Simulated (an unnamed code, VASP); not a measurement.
# MoRu5 (Ru0.84Mo0.16, hexagonal close-packed): VASP beside the unnamed code, part 2 of 2

One calculation is typed for both programs; each brings its own data sets. How far apart do they land? The cell is invented: As first built, before any earlier steps moved the atoms or strained the cell (in the runner's words): 3x3x2 conventional cells of the Ru type (36 atoms: 6 Mo, 30 Ru); Ru/Mo share their sites, one random draw; start lattice of Ru; atoms moved at random by 0.02 A. It may not be a known or stable phase. Of the first pair: The structure shown is the start of the unnamed-code relaxation below; VASP solves that cell, so the two are compared at the walk's first step.

VASP 6.6.1 and the unnamed code.

So far. Step 3 (VASP: single point, PBE, start cell, pair 1): The run ends at a pressure of 11.66 GPa, with forces up to 1.0 eV/Å.

## (4) Side by side

Known differences besides the potentials themselves: the data sets hold 564 valence electrons in the unnamed code (on its default PAW (the set named soft_2) files) and 504 in VASP; the cutoff is 420 eV in the unnamed code and 400 eV in VASP (PREC = Accurate, projectors in real space). Total energies have different zeros and are not compared.

Forces on 9 of the 36 atoms, those with the largest forces and the largest differences (eV/Å; atoms numbered as in POSCAR):

```
atom         unnamed x, y, z            VASP x, y, z
 Mo1    0.825, -0.175, 0.234    0.835, -0.173, 0.234
 Ru8   -0.492, 0.263, -0.725   -0.505, 0.269, -0.738
Ru10   -0.490, -0.176, 0.072   -0.501, -0.187, 0.078
Ru17   -0.413, -0.696, 0.565   -0.417, -0.706, 0.575
Ru22  -0.664, -0.105, -0.297  -0.673, -0.100, -0.307
Ru25     0.517, 0.079, 0.255     0.525, 0.065, 0.264
Ru26    0.471, 0.056, -0.563    0.475, 0.062, -0.573
Ru33     0.139, 0.662, 0.467     0.143, 0.672, 0.465
Ru34   -0.149, 0.665, -0.404   -0.146, 0.671, -0.413
```

The forces differ by 6.5 meV/Å r.m.s., which is 1.9 % of the r.m.s. force of 0.347 eV/Å (both taken over all components).

## (5) the unnamed code: relaxation, PBE

This run makes the geometry at which the two programs are then compared. The cell compared in this pair holds 507.26 Å³, against 488.69 Å³ for the pair before.

The structure compared here is the end of the unnamed-code relaxation.

This is the run of step 2 again, met here at its other cell.

## (6) VASP: single point, PBE, relaxed cell, pair 2

The same cell, functional, mesh and smearing now go to VASP, with its own data sets.

INCAR

```
SYSTEM = MoRu5
PREC = Accurate
ENCUT = 500
EDIFF = 1E-06
NELM = 120
ISMEAR = 1
SIGMA = 0.15
LREAL = Auto
ALGO = Normal
GGA = PE
NBANDS = 292
LASPH = .TRUE.
LORBIT = 11
LWAVE = .FALSE.
LCHARG = .FALSE.
ISIF = 2
GGA_COMPAT = .FALSE.
KPAR = 4
```

POSCAR

```
MoRu5
1.0
    8.2088370000     -0.0018880000      0.0005380000
   -4.1060540000      7.1181560000     -0.0044940000
    0.0005670000     -0.0051480000      8.6823730000
Mo Ru
6 30
Direct
    0.5540800000      0.1083500000      0.3759200000
    0.4430400000      0.2217700000      0.6250300000
    0.5495700000      0.4451300000      0.8797400000
    0.4426700000      0.8855900000      0.1214800000
    0.8909100000      0.4424200000      0.8748800000
    0.8885500000      0.7781700000      0.3749800000
    0.1096500000      0.2217700000      0.1256900000
    0.2196600000      0.1098500000      0.3746400000
    0.1097200000      0.2216700000      0.6249900000
    0.2190000000      0.1099500000      0.8767100000
    0.1096700000      0.5538800000      0.1281100000
    0.2206200000      0.4407300000      0.3754600000
    0.1099700000      0.5535800000      0.6240100000
    0.2207600000      0.4419300000      0.8755800000
    0.1110300000      0.8878100000      0.1240400000
    0.2199800000      0.7763700000      0.3772700000
    0.1107700000      0.8876700000      0.6271100000
    0.2203100000      0.7774000000      0.8741200000
    0.4427200000      0.2214700000      0.1255800000
    0.5543100000      0.1101900000      0.8741600000
    0.4416200000      0.5538600000      0.1276400000
    0.5534100000      0.4434400000      0.3740400000
    0.4420000000      0.5538500000      0.6237500000
    0.5554900000      0.7754300000      0.3770800000
    0.4421100000      0.8854400000      0.6266100000
    0.5560700000      0.7775100000      0.8741300000
    0.7784400000      0.2222100000      0.1259000000
    0.8896800000      0.1095800000      0.3753800000
    0.7782700000      0.2216600000      0.6247800000
    0.8889900000      0.1086900000      0.8757500000
    0.7782700000      0.5553800000      0.1255500000
    0.8883200000      0.4427000000      0.3758800000
    0.7776800000      0.5548000000      0.6255100000
    0.7766900000      0.8888700000      0.1243200000
    0.7769300000      0.8884600000      0.6267100000
    0.8890000000      0.7786300000      0.8750400000
```

KPOINTS

```
Automatic mesh
0
Gamma
3 3 3
0 0 0
```

The projector-augmented-wave data sets are Mo_sv and Ru_pv (PBE family, release 64).

The run is started by

```bash
mpirun -np 4 vasp_std
```

Numbers of over 12 decimals in the logs are rounded to 6 here.

The log of the run:

```text
[... set-up lines as in an earlier step ...]
 entering main loop
       N       E                     dE             d eps       ncg     rms          rms(c)
DAV:   1     0.692651435557E+04    0.69265E+04   -0.29516E+05  8312   0.186E+03
DAV:   2     0.166126253967E+01   -0.69249E+04   -0.67664E+04  8344   0.609E+02
DAV:   3    -0.348024431689E+03   -0.34969E+03   -0.32733E+03 10652   0.128E+02
DAV:   4    -0.367145753705E+03   -0.19121E+02   -0.18577E+02  9976   0.220E+01
[...]
DAV:  21    -0.343269053138E+03    0.18837E-05   -0.83574E-06  8720   0.120E-02    0.871E-03
DAV:  22    -0.343269049514E+03    0.36239E-05   -0.22644E-06  5856   0.684E-03    0.387E-03
DAV:  23    -0.343269048777E+03    0.73739E-06   -0.80375E-07  4592   0.453E-03
   1 F= -.34326905E+03 E0= -.34327048E+03  d E =0.430648E-02
```

Parts of OUTCAR (step 6):

```text
  Total        0.0015785     -0.0291821      0.0064950     -0.0080761     -0.0148186     -0.0041610
  in kB        0.0049856     -0.0921717      0.0205146     -0.0255082     -0.0468046     -0.0131426
  external PRESSURE =      -0.0222238 kB  Pullay stress =       0.0000000 kB

 POSITION                                       TOTAL-FORCE (eV/Angst)
 -----------------------------------------------------------------------------------
      4.10367      0.76827      3.26369         0.005865      0.002942     -0.004912
      2.72660      1.57454      5.42599        -0.003859     -0.002335      0.004370
      2.68410      3.16294      7.63653        -0.006394      0.005028     -0.000684
     -0.00241      6.30231      1.05099        -0.000349     -0.003398      0.001586
      5.49723      3.14303      7.59453         0.003396     -0.001587      0.001662
      4.09897      5.53553      3.25270        -0.002775     -0.001909     -0.000289
     -0.01043      1.57774      1.09035         0.002422      0.002073      0.000188
      1.35232      0.77959      3.25239        -0.004473      0.003597     -0.003329
     -0.00916      1.57446      5.42546        -0.006659      0.001931      0.003080
      1.34677      0.77771      7.61155        -0.005588     -0.009019      0.002309
     -1.37393      3.94174      1.10987        -0.001065     -0.002740      0.001215
      0.00159      3.13484      3.25802         0.000987     -0.002321     -0.000244
     -1.36995      3.93705      5.41546         0.004684      0.005172     -0.004241
     -0.00191      3.14080      7.60024         0.001084     -0.000603     -0.001882
[...]
-----------------------------------------------------------------------------------
    total drift:                                0.001033      0.008256     -0.018104

  FREE ENERGIE OF THE ION-ELECTRON SYSTEM (eV)
  ---------------------------------------------------
  free  energy   TOTEN  =      -343.2690487767 eV

  energy  without entropy=     -343.2733552596  energy(sigma->0) =     -343.27048427

[... 2 further parts left out ...]
[key lines of the parts left out:]
E-fermi :  12.3982
```

The run ends at a pressure of 0.00 GPa, with forces up to 0.012 eV/Å.

## (7) Comparison

What differs besides the data sets and the points named for the pairs above, as far as they apply: the data sets hold 564 valence electrons in the unnamed code (on its default PAW (the set named soft_2) files) and 504 in VASP; the cutoff is 420 eV in the unnamed code and 500 eV in VASP (PREC = Accurate, projectors in real space); the unnamed code's pressure holds a Pulay correction, VASP's none. Total energies have different zeros and are not compared.

Compared:

```
      quantity  unnamed  VASP  difference
pressure (GPa)   -0.03  0.00       -0.03
```

The largest component of a force difference here is 9 meV/Å.

## (8) Outcome

| Item | Value |
| --- | --- |
| r.m.s. force difference (single point, PBE, start cell, pair 1) | 1.9 % of the r.m.s. force |
| difference in pressure (single point, PBE, relaxed cell, pair 2) | -0.029 GPa |

In words: The r.m.s. force difference is 1.9 % of the r.m.s. force (single point, PBE, start cell, pair 1), within the 3 % picked in this series as the mark of a large difference. The data sets hold unlike numbers of valence electrons (564 in the unnamed code and 504 in VASP), so part of the differences may come from the potentials. How closely two codes agree says nothing of how well the functional describes the real material.

[Lines on the potential files, build, host, timing and source positions are cut from VASP's logs without a mark.]

[Logs are printed without paths, hosts, clocks, repeated set-up lines and the standing remarks that a program may print on its own settings, such as how far it seeks lower states.]

[Hosts, paths, dates, database ids (printed as entryN), source tags and the programs' standing remarks are cut or masked in the printed files.]

[VASP runs that did not converge can be left out without a line of their own.]
